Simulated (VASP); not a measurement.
# HfO2: structure and properties in VASP, part 3 of 5

What structure does HfO2 take at this level, and what are its properties? The start is a computed cell from the Materials Project.

VASP 6.6.1; PBE; plane waves and PAW (Hf_pv, O).

So far, gap on the k-mesh (eV): step 2 (relaxing cell and atoms (PBE)) 4.68.

**5. Band structure (PBE)**

The mesh alone shows little of the dispersion and can miss band extrema, so KPOINTS_OPT adds a path through the symmetry points after the self-consistent cycle.

Input file INCAR:

```
SYSTEM = HfO2
PREC = Accurate
ENCUT = 520
EDIFF = 1E-06
NELM = 100
ISMEAR = 0
SIGMA = 0.05
LREAL = .FALSE.
ALGO = Normal
GGA = PE
NBANDS = 38
LASPH = .TRUE.
LORBIT = 11
LWAVE = .FALSE.
LCHARG = .FALSE.
KPAR = 4
```

Input file POSCAR:

```
HfO2
1.0
    3.5893834802      0.0000000000      0.0000000000
    0.0000000000      3.5893834802      0.0000000000
    0.0000000000      0.0000000000      5.2295948653
Hf O
2 4
Direct
    0.5000000000      0.5000000000      0.5000000000
    0.0000000000      0.0000000000      0.0000000000
    0.0000000000      0.5000000000      0.6948618607
    0.5000000000      0.0000000000      0.8051381393
    0.5000000000      0.0000000000      0.3051381393
    0.0000000000      0.5000000000      0.1948618607
```

Input file KPOINTS:

```
Automatic mesh
0
Gamma
6 6 4
0 0 0
```

Input file KPOINTS_OPT:

```
Line mode
16
Line-mode
Reciprocal
  0.00000000   0.00000000   0.00000000 GAMMA
  0.00000000   0.50000000   0.00000000 X

  0.00000000   0.50000000   0.00000000 X
  0.50000000   0.50000000   0.00000000 M

  0.50000000   0.50000000   0.00000000 M
  0.00000000   0.00000000   0.00000000 GAMMA

  0.00000000   0.00000000   0.00000000 GAMMA
  0.00000000   0.00000000   0.50000000 Z

  0.00000000   0.00000000   0.50000000 Z
  0.00000000   0.50000000   0.50000000 R

  0.00000000   0.50000000   0.50000000 R
  0.50000000   0.50000000   0.50000000 A

  0.50000000   0.50000000   0.50000000 A
  0.00000000   0.00000000   0.50000000 Z

  0.00000000   0.50000000   0.00000000 X
  0.00000000   0.50000000   0.50000000 R

  0.50000000   0.50000000   0.00000000 M
  0.50000000   0.50000000   0.50000000 A
```

The projector-augmented-wave data sets are Hf_pv and O (PBE family, release 64).

The run is started by

```sh
$ mpirun -np 4 vasp_std
```

Output:

```text
[... set-up lines as in an earlier step ...]
 entering main loop
       N       E                     dE             d eps       ncg     rms          rms(c)
DAV:   1     0.225107382439E+03    0.22511E+03   -0.23687E+04  2280   0.115E+03
DAV:   2    -0.585471131262E+02   -0.28365E+03   -0.27010E+03  2756   0.313E+02
DAV:   3    -0.717626390602E+02   -0.13216E+02   -0.13149E+02  2728   0.582E+01
DAV:   4    -0.718537731202E+02   -0.91134E-01   -0.91105E-01  2722   0.526E+00
DAV:   5    -0.718546594569E+02   -0.88634E-03   -0.88630E-03  2706   0.490E-01    0.711E+01
DAV:   6    -0.608932251185E+02    0.10961E+02   -0.27312E+01  2430   0.310E+01    0.557E+01
DAV:   7    -0.607366177559E+02    0.15661E+00   -0.20589E+00  2702   0.749E+00    0.365E+01
DAV:   8    -0.607620636063E+02   -0.25446E-01   -0.48466E-01  2550   0.427E+00    0.159E+01
DAV:   9    -0.607029573030E+02    0.59106E-01   -0.17625E-01  2476   0.241E+00    0.498E+00
DAV:  10    -0.607025437107E+02    0.41359E-03   -0.60364E-03  2638   0.464E-01    0.862E-01
DAV:  11    -0.607026916617E+02   -0.14795E-03   -0.55246E-04  2546   0.135E-01    0.831E-02
DAV:  12    -0.607027213858E+02   -0.29724E-04   -0.26191E-05  2490   0.268E-02    0.477E-02
DAV:  13    -0.607027276267E+02   -0.62410E-05   -0.58988E-06  2310   0.133E-02    0.248E-03
DAV:  14    -0.607027281844E+02   -0.55764E-06   -0.33113E-07  1756   0.309E-03
   1 F= -.60702728E+02 E0= -.60702728E+02  d E =-.167234E-10
 Start KPOINTS_OPT (optional k-point list driver)
k-point batch [1-30\144]
       N       E                     dE             ncg
DAV:   1    -0.329070677802E+04   -0.34389E+05     2280
DAV:   2    -0.113354389799E+05   -0.80447E+04     2710
DAV:   3    -0.117301535940E+05   -0.39471E+03     2726
DAV:   4    -0.117338524508E+05   -0.36989E+01     2868
DAV:   5    -0.117338964610E+05   -0.44010E-01     2558
DAV:   6    -0.117338970306E+05   -0.56965E-03     2818
DAV:   7    -0.117338970398E+05   -0.91605E-05     2386
DAV:   8    -0.117338970400E+05   -0.19682E-06     2108
[...]
k-point batch [121-144\144]
       N       E                     dE             ncg
DAV:   1     0.527936755377E+04   -0.41098E+05     1824
DAV:   2    -0.123888019453E+04   -0.65182E+04     2190
DAV:   3    -0.155966175949E+04   -0.32078E+03     2172
DAV:   4    -0.156265489310E+04   -0.29931E+01     2276
DAV:   5    -0.156268479883E+04   -0.29906E-01     2016
DAV:   6    -0.156268520424E+04   -0.40541E-03     2214
DAV:   7    -0.156268521034E+04   -0.60987E-05     1950
DAV:   8    -0.156268521045E+04   -0.11063E-06     1476
```

The job ended after 26 s (4 MPI ranks of AMD EPYC 9R45, shared host; peak memory 0.96 GiB).

OUTCAR, selected parts (step 5):

```text
   k-points           NKPTS =     30   k-points in BZ     NKDIM =     30   number of bands    NBANDS=     38

   NELECT =      44.0000    total number of electrons

 E-fermi :   3.4936

 k-point     1 :       0.0000    0.0000    0.0000
  band No.  band energies     occupation
    ...
     18       1.9702      2.00000
     19       2.5402      2.00000
     20       3.1513      2.00000
     21       3.2141      2.00000
     22       3.2141      2.00000
     23       7.9685      0.00000
     24       7.9743      0.00000
     25       9.1817      0.00000
     26       9.3431      0.00000
     27       9.6748      0.00000
    ...

  Total       -0.0513323     -0.0513323     -0.0445001      0.0000000      0.0000000     -0.0000000
  in kB       -1.2206570     -1.2206570     -1.0581896      0.0000000      0.0000000     -0.0000000
  external PRESSURE =      -1.1665012 kB  Pullay stress =       0.0000000 kB

 POSITION                                       TOTAL-FORCE (eV/Angst)
 -----------------------------------------------------------------------------------
      1.79469      1.79469      2.61480         0.000000      0.000000     -0.000000
      0.00000      0.00000      0.00000         0.000000     -0.000000     -0.000000
      0.00000      1.79469      3.63385        -0.000000     -0.000000     -0.003262
      1.79469      0.00000      4.21055         0.000000     -0.000000      0.003262
      1.79469      0.00000      1.59575         0.000000     -0.000000      0.003262
      0.00000      1.79469      1.01905        -0.000000      0.000000     -0.003262
 -----------------------------------------------------------------------------------
    total drift:                                0.000000      0.000000      0.000000

  FREE ENERGIE OF THE ION-ELECTRON SYSTEM (eV)
  ---------------------------------------------------
  free  energy   TOTEN  =       -60.7027281844 eV

  energy  without entropy=      -60.7027281844  energy(sigma->0) =      -60.70272818

[... 9 parts as in an earlier step ...]

[... 7 further parts left out ...]
```

Spin-orbit coupling is off here; with elements this heavy it splits and shifts levels by tenths of an eV or more.

Numbers from this step:

| Quantity | Value |
| --- | --- |
| bands | 38 |
| Fermi energy | 3.494 eV |
| pressure | -0.1167 GPa |
| least gap on mesh and path | 4.681 eV |
| least direct gap on mesh and path | 4.754 eV |

Electronic bands along the path, in eV, zero at the valence-band top; v1 is the highest filled band, c1 the lowest empty one:

```tsv
point	v4	v3	v2	v1	c1	c2	c3	c4
Γ	-0.75	-0.14	-0.07	-0.07	4.68	4.69	5.89	6.06
0.47 of the way	-0.90	-0.75	-0.30	-0.06	5.08	5.40	5.65	6.05
X	-1.40	-1.40	-0.14	-0.14	5.06	5.06	6.05	6.05
0.53 of the way	-0.69	-0.69	-0.30	-0.30	5.53	5.53	5.77	5.77
M	-0.75	-0.75	-0.61	-0.61	5.74	5.74	6.02	6.02
0.53 of the way	-0.95	-0.40	-0.17	-0.02	5.53	5.54	5.74	5.80
Γ	-0.75	-0.14	-0.07	-0.07	4.68	4.69	5.89	6.06
0.47 of the way	-0.98	-0.92	-0.04	-0.04	4.84	4.95	5.85	5.89
Z	-0.68	-0.68	0.00	0.00	5.30	5.30	5.62	5.62
0.53 of the way	-1.53	-1.04	-0.82	-0.43	5.25	5.27	5.78	5.81
R	-1.38	-1.38	-0.92	-0.92	5.18	5.18	5.56	5.56
0.53 of the way	-1.08	-1.08	-0.62	-0.62	5.62	5.62	5.89	5.89
A	-1.43	-1.43	-0.08	-0.08	5.85	5.85	6.25	6.25
0.53 of the way	-1.38	-1.38	-0.49	-0.49	5.42	5.42	5.94	5.94
Z	-0.68	-0.68	0.00	0.00	5.30	5.30	5.62	5.62
jump to X	-1.40	-1.40	-0.14	-0.14	5.06	5.06	6.05	6.05
0.47 of the way	-1.58	-1.58	-0.48	-0.48	5.12	5.12	5.83	5.83
R	-1.38	-1.38	-0.92	-0.92	5.18	5.18	5.56	5.56
jump to M	-0.75	-0.75	-0.61	-0.61	5.74	5.74	6.02	6.02
0.47 of the way	-1.06	-1.06	-0.28	-0.28	5.80	5.80	6.12	6.12
A	-1.43	-1.43	-0.08	-0.08	5.85	5.85	6.25	6.25
```

Of the projections kept (Hf, O), the largest for each band there; the rest of the weight can lie on other orbitals:

```tsv
point	v4	v3	v2	v1	c1	c2	c3	c4
Γ	O 0.81	O 0.92	O 0.99	O 0.99	Hf 0.84	Hf 1.00	Hf 0.73	Hf 1.00
X	O 0.86	O 0.86	O 0.89	O 0.89	Hf 0.92	Hf 0.92	Hf 0.83	Hf 0.83
M	O 0.81	O 0.81	O 0.84	O 0.84	Hf 0.71	Hf 0.71	Hf 0.96	Hf 0.96
Γ	O 0.81	O 0.92	O 0.99	O 0.99	Hf 0.84	Hf 1.00	Hf 0.73	Hf 1.00
Z	O 0.77	O 0.77	O 0.99	O 0.99	Hf 1.00	Hf 1.00	Hf 0.84	Hf 0.84
R	O 0.82	O 0.82	O 0.90	O 0.90	Hf 0.97	Hf 0.97	Hf 0.94	Hf 0.94
```

The path finds the gap of the mesh within 0.02 eV, so the mesh comes close to both band edges.

**6. Density of states (PBE)**

Here the states are counted by energy and projected on the atoms. The mesh is finer than in the run before.

Edit INCAR of step 5 so:

```diff
@@ -5,3 +5,3 @@
 NELM = 100
-ISMEAR = 0
+ISMEAR = -5
 SIGMA = 0.05
@@ -16 +16,2 @@
 KPAR = 4
+NEDOS = 2001
```

POSCAR is that of step 5.

Input file KPOINTS:

```
Automatic mesh
0
Gamma
8 8 6
0 0 0
```

The run is started by

```sh
$ mpirun -np 4 vasp_std
```

Output:

```text
[... set-up lines as in an earlier step ...]
 entering main loop
       N       E                     dE             d eps       ncg     rms          rms(c)
DAV:   1     0.223760690424E+03    0.22376E+03   -0.23852E+04  4560   0.115E+03
DAV:   2    -0.584467360264E+02   -0.28221E+03   -0.26908E+03  5558   0.312E+02
DAV:   3    -0.717585512803E+02   -0.13312E+02   -0.13239E+02  5444   0.583E+01
DAV:   4    -0.718536700010E+02   -0.95119E-01   -0.95088E-01  5420   0.536E+00
DAV:   5    -0.718546181264E+02   -0.94813E-03   -0.94810E-03  5468   0.506E-01    0.711E+01
DAV:   6    -0.608873246736E+02    0.10967E+02   -0.27186E+01  4842   0.310E+01    0.555E+01
DAV:   7    -0.607359618930E+02    0.15136E+00   -0.21114E+00  5408   0.752E+00    0.364E+01
DAV:   8    -0.607639688239E+02   -0.28007E-01   -0.49451E-01  5054   0.430E+00    0.161E+01
DAV:   9    -0.607030592864E+02    0.60910E-01   -0.18346E-01  4920   0.245E+00    0.504E+00
DAV:  10    -0.607025755880E+02    0.48370E-03   -0.62009E-03  5294   0.473E-01    0.873E-01
DAV:  11    -0.607027295570E+02   -0.15397E-03   -0.57968E-04  5106   0.139E-01    0.115E-01
DAV:  12    -0.607027544534E+02   -0.24896E-04   -0.23879E-05  5074   0.260E-02    0.319E-02
DAV:  13    -0.607027615507E+02   -0.70972E-05   -0.70379E-06  4708   0.137E-02    0.385E-03
DAV:  14    -0.607027620907E+02   -0.54006E-06   -0.23380E-07  3532   0.261E-03
   1 F= -.60702762E+02 E0= -.60702762E+02  d E =0.000000E+00
```

Elapsed: 15 s, on 4 MPI ranks; peak memory 0.93 GiB; 59 s of CPU time.

From OUTCAR (step 6):

```text
   k-points           NKPTS =     60   k-points in BZ     NKDIM =     60   number of bands    NBANDS=     38

   NELECT =      44.0000    total number of electrons

 E-fermi :   3.2935

 k-point     1 :       0.0000    0.0000    0.0000
  band No.  band energies     occupation
    ...
     18       1.9701      2.00000
     19       2.5402      2.00000
     20       3.1512      2.00000
     21       3.2141      2.00000
     22       3.2141      2.00000
     23       7.9685      0.00000
     24       7.9743      0.00000
     25       9.1817      0.00000
     26       9.3430      0.00000
     27       9.6747      0.00000
    ...

  Total       -0.0512286     -0.0512286     -0.0450853      0.0000000      0.0000000      0.0000000
  in kB       -1.2181909     -1.2181909     -1.0721072      0.0000000      0.0000000      0.0000000
  external PRESSURE =      -1.1694963 kB  Pullay stress =       0.0000000 kB

 POSITION                                       TOTAL-FORCE (eV/Angst)
 -----------------------------------------------------------------------------------
      1.79469      1.79469      2.61480         0.000000      0.000000      0.000000
      0.00000      0.00000      0.00000        -0.000000      0.000000      0.000000
      0.00000      1.79469      3.63385         0.000000      0.000000     -0.003197
      1.79469      0.00000      4.21055        -0.000000      0.000000      0.003197
      1.79469      0.00000      1.59575        -0.000000      0.000000      0.003197
      0.00000      1.79469      1.01905         0.000000      0.000000     -0.003197
 -----------------------------------------------------------------------------------
    total drift:                                0.000000      0.000000      0.000000

  FREE ENERGIE OF THE ION-ELECTRON SYSTEM (eV)
  ---------------------------------------------------
  free  energy   TOTEN  =       -60.7027620907 eV

  energy  without entropy=      -60.7027620907  energy(sigma->0) =      -60.70276209

[... 7 parts as in an earlier step ...]

[... 9 further parts left out ...]
```

This step gave:

- irreducible k-points: 60
- free energy (TOTEN): -60.7028 eV
- Fermi energy: 3.293 eV
- pressure: -0.1169 GPa

The density of states has structure finer than the step of the table below, so its rows give means over 0.5 eV, whole bins alone (the curve runs from -12.0 to 7.16 eV). Peaks (eV: height): total -3.62: 8.12, -0.98: 8.08, 5.50: 9.82, 5.89: 13.9; O p -4.02: 3.92, -3.62: 4.21, -0.98: 5.35, -0.29: 5.49; Hf d -4.02: 1.50, 5.50: 6.86, 5.89: 9.62; Hf p -4.02: 0.354, -3.62: 0.388, -1.66: 0.373, -0.98: 0.404; Hf s -4.60: 0.167, -3.62: 0.315, -3.04: 0.240, 5.89: 0.159.

States under -12.0 eV and over 7.2 eV are left out. The density of states by energy, zero at the valence-band top; means over each step; values in states/eV/cell:

```tsv
energy (eV)	total	O p	Hf d	Hf p	Hf s	O s
-6.0	0	0	0	0	0	0
-5.5	0.109	0.0468	0.0106	9.0e-4	0.0113	3.1e-4
-5.0	1.14	0.509	0.121	0.0198	0.101	0.00524
-4.5	3.33	1.56	0.484	0.126	0.152	0.0125
-4.0	6.15	3.03	1.08	0.276	0.137	0.0181
-3.5	5.62	2.94	0.796	0.286	0.186	0.0281
-3.0	4.77	2.64	0.529	0.281	0.162	0.0368
-2.5	2.93	1.67	0.298	0.198	0.0634	0.0260
-2.0	3.69	2.22	0.355	0.232	0.0408	0.0364
-1.5	5.62	3.56	0.544	0.341	0.0424	0.0351
-1.0	6.42	4.25	0.589	0.316	0.0464	0.0268
-0.5	6.23	4.40	0.330	0.203	0.0414	0.0239
0.0	2.02	1.48	0.0640	0.0569	0.00603	0.00672
0.5	0	0	0	0	0	0
1.0	0	0	0	0	0	0
1.5	0	0	0	0	0	0
2.0	0	0	0	0	0	0
2.5	0	0	0	0	0	0
3.0	0	0	0	0	0	0
3.5	0	0	0	0	0	0
4.0	0	0	0	0	0	0
4.5	0.00848	7.1e-4	0.00519	5.3e-5	4.3e-4	1.2e-5
5.0	1.86	0.140	1.26	0.0205	0.0312	0.0105
5.5	7.87	0.663	5.52	0.0980	0.0670	0.0416
6.0	6.25	0.696	4.33	0.0854	0.0636	0.0232
6.5	0.0285	0.00266	0.00579	6.3e-4	0.00313	0.00381
```

The gap on this mesh is 4.68 eV. In the top eV of the valence band the largest shares in the PAW spheres are O p 70 % and Hf d 6 %; in the lowest eV of the conduction band, Hf d 69 % and O p 8 %. The rest lies in smaller channels or between the spheres.

**7. Volume scan with PBE, volume scale 0.94**

An equation of state needs energies on both sides of the minimum, all on one mesh and cutoff.

Input file INCAR:

```
SYSTEM = HfO2
PREC = Accurate
ENCUT = 520
EDIFF = 1E-06
NELM = 100
ISMEAR = 0
SIGMA = 0.05
LREAL = .FALSE.
ALGO = Normal
GGA = PE
NBANDS = 28
LASPH = .TRUE.
LORBIT = 11
LWAVE = .FALSE.
LCHARG = .FALSE.
KPAR = 4
ISIF = 2
```

Edit POSCAR of step 6 so:

```diff
@@ -2,5 +2,5 @@
 1.0
-    3.5893834802      0.0000000000      0.0000000000
-    0.0000000000      3.5893834802      0.0000000000
-    0.0000000000      0.0000000000      5.2295948653
+    3.5161101961      0.0000000000      0.0000000000
+    0.0000000000      3.5161101961      0.0000000000
+    0.0000000000      0.0000000000      5.1228384843
 Hf O
```

Input file KPOINTS:

```
Automatic mesh
0
Gamma
6 6 4
0 0 0
```

The run is started by

```sh
$ mpirun -np 4 vasp_std
```

Output:

```text
[... set-up lines as in an earlier step ...]
 entering main loop
       N       E                     dE             d eps       ncg     rms          rms(c)
DAV:   1     0.258155052167E+03    0.25816E+03   -0.25766E+04  1680   0.158E+03
DAV:   2    -0.580909787283E+02   -0.31625E+03   -0.30677E+03  2136   0.385E+02
DAV:   3    -0.712873015597E+02   -0.13196E+02   -0.13154E+02  1992   0.737E+01
DAV:   4    -0.714188774786E+02   -0.13158E+00   -0.13148E+00  2204   0.804E+00
DAV:   5    -0.714199102537E+02   -0.10328E-02   -0.10327E-02  2116   0.674E-01    0.812E+01
DAV:   6    -0.606196590730E+02    0.10800E+02   -0.56319E+01  1896   0.426E+01    0.660E+01
DAV:   7    -0.605098479771E+02    0.10981E+00   -0.22247E+00  2072   0.103E+01    0.353E+01
DAV:   8    -0.605076776453E+02    0.21703E-02   -0.15156E-01  2068   0.330E+00    0.550E+00
DAV:   9    -0.604949708772E+02    0.12707E-01   -0.54810E-02  1884   0.158E+00    0.253E+00
DAV:  10    -0.604944642311E+02    0.50665E-03   -0.64470E-03  2076   0.545E-01    0.963E-02
DAV:  11    -0.604945180666E+02   -0.53835E-04   -0.42465E-04  2068   0.137E-01    0.109E-01
DAV:  12    -0.604945455577E+02   -0.27491E-04   -0.42004E-05  2088   0.405E-02    0.101E-01
DAV:  13    -0.604945479372E+02   -0.23794E-05   -0.19205E-06  1632   0.101E-02    0.127E-02
DAV:  14    -0.604945482046E+02   -0.26744E-06   -0.28042E-07  1128   0.359E-03
   1 F= -.60494548E+02 E0= -.60494548E+02  d E =-.975229E-18
```

Wall time 7 s (4 MPI ranks); peak memory 0.7 GiB; 26 s of CPU time.

OUTCAR, selected parts (step 7):

```text
   ENCUT  =  520.0 eV  38.22 Ry    6.18 a.u.   6.54  6.54  9.53*2*pi/ulx,y,z

   NELECT =      44.0000    total number of electrons

 E-fermi :   4.0549

 k-point     1 :       0.0000    0.0000    0.0000
  band No.  band energies     occupation
    ...
     18       2.4325      2.00000
     19       2.9546      2.00000
     20       3.6437      2.00000
     21       3.6653      2.00000
     22       3.6653      2.00000
     23       8.6616      0.00000
     24       8.6860      0.00000
     25      10.0567      0.00000
     26      10.1919      0.00000
     27      10.6316      0.00000
    ...

  Total        7.0610448      7.0610448      6.0905103      0.0000000      0.0000000      0.0000000
  in kB      178.6256941    178.6256941    154.0737482      0.0000000      0.0000000      0.0000000
  external PRESSURE =     170.4417122 kB  Pullay stress =       0.0000000 kB

 POSITION                                       TOTAL-FORCE (eV/Angst)
 -----------------------------------------------------------------------------------
      1.75806      1.75806      2.56142         0.000000      0.000000      0.000000
      0.00000      0.00000      0.00000        -0.000000      0.000000      0.000000
      0.00000      1.75806      3.55967         0.000000      0.000000      0.380436
      1.75806      0.00000      4.12459         0.000000      0.000000     -0.380436
      1.75806      0.00000      1.56317         0.000000      0.000000     -0.380436
      0.00000      1.75806      0.99825        -0.000000      0.000000      0.380436
 -----------------------------------------------------------------------------------
    total drift:                                0.000000      0.000000      0.000000

  FREE ENERGIE OF THE ION-ELECTRON SYSTEM (eV)
  ---------------------------------------------------
  free  energy   TOTEN  =       -60.4945482046 eV

  energy  without entropy=      -60.4945482046  energy(sigma->0) =      -60.49454820

[... 5 parts as in an earlier step ...]

[... 11 further parts left out ...]
```

The scan keeps the cell's shape and the fractional positions fixed.

This step gave:

* bands: 28
* irreducible k-points: 30
* free energy (TOTEN): -60.4945 eV
* Fermi energy: 4.055 eV
* pressure: 17.04 GPa
* valence top at k: 0.1667, 0.1667, 0
* gap on the k-mesh: 4.903 eV
* least direct gap on the k-mesh: 4.996 eV

Force by atom:

```tsv
atom	x (eV/Å)	y (eV/Å)	z (eV/Å)	size
Hf1	0.000	0.000	0.000	0.000
Hf2	0.000	0.000	0.000	0.000
O3	0.000	0.000	0.380	0.380
O4	0.000	0.000	-0.380	0.380
O5	0.000	0.000	-0.380	0.380
O6	0.000	0.000	0.380	0.380
```

The pressure here is 17.04 GPa.

[end of part 3 of 5]

[Lines on the potential files, build, host, timing and source positions are cut from VASP's logs without a mark.]

[Logs are printed without paths, hosts, clocks, repeated set-up lines and the standing remarks that a program may print on its own settings, such as how far it seeks lower states.]

[Hosts, paths, dates, database ids (printed as entryN), source tags and the programs' standing remarks are cut or masked in the printed files.]

[A measured line is paired with the nearest computed mode of its activity, which favours agreement.]

[In band tables of VASP the shares of atoms and orbitals are scaled to a sum of 1 inside the atoms' spheres.]
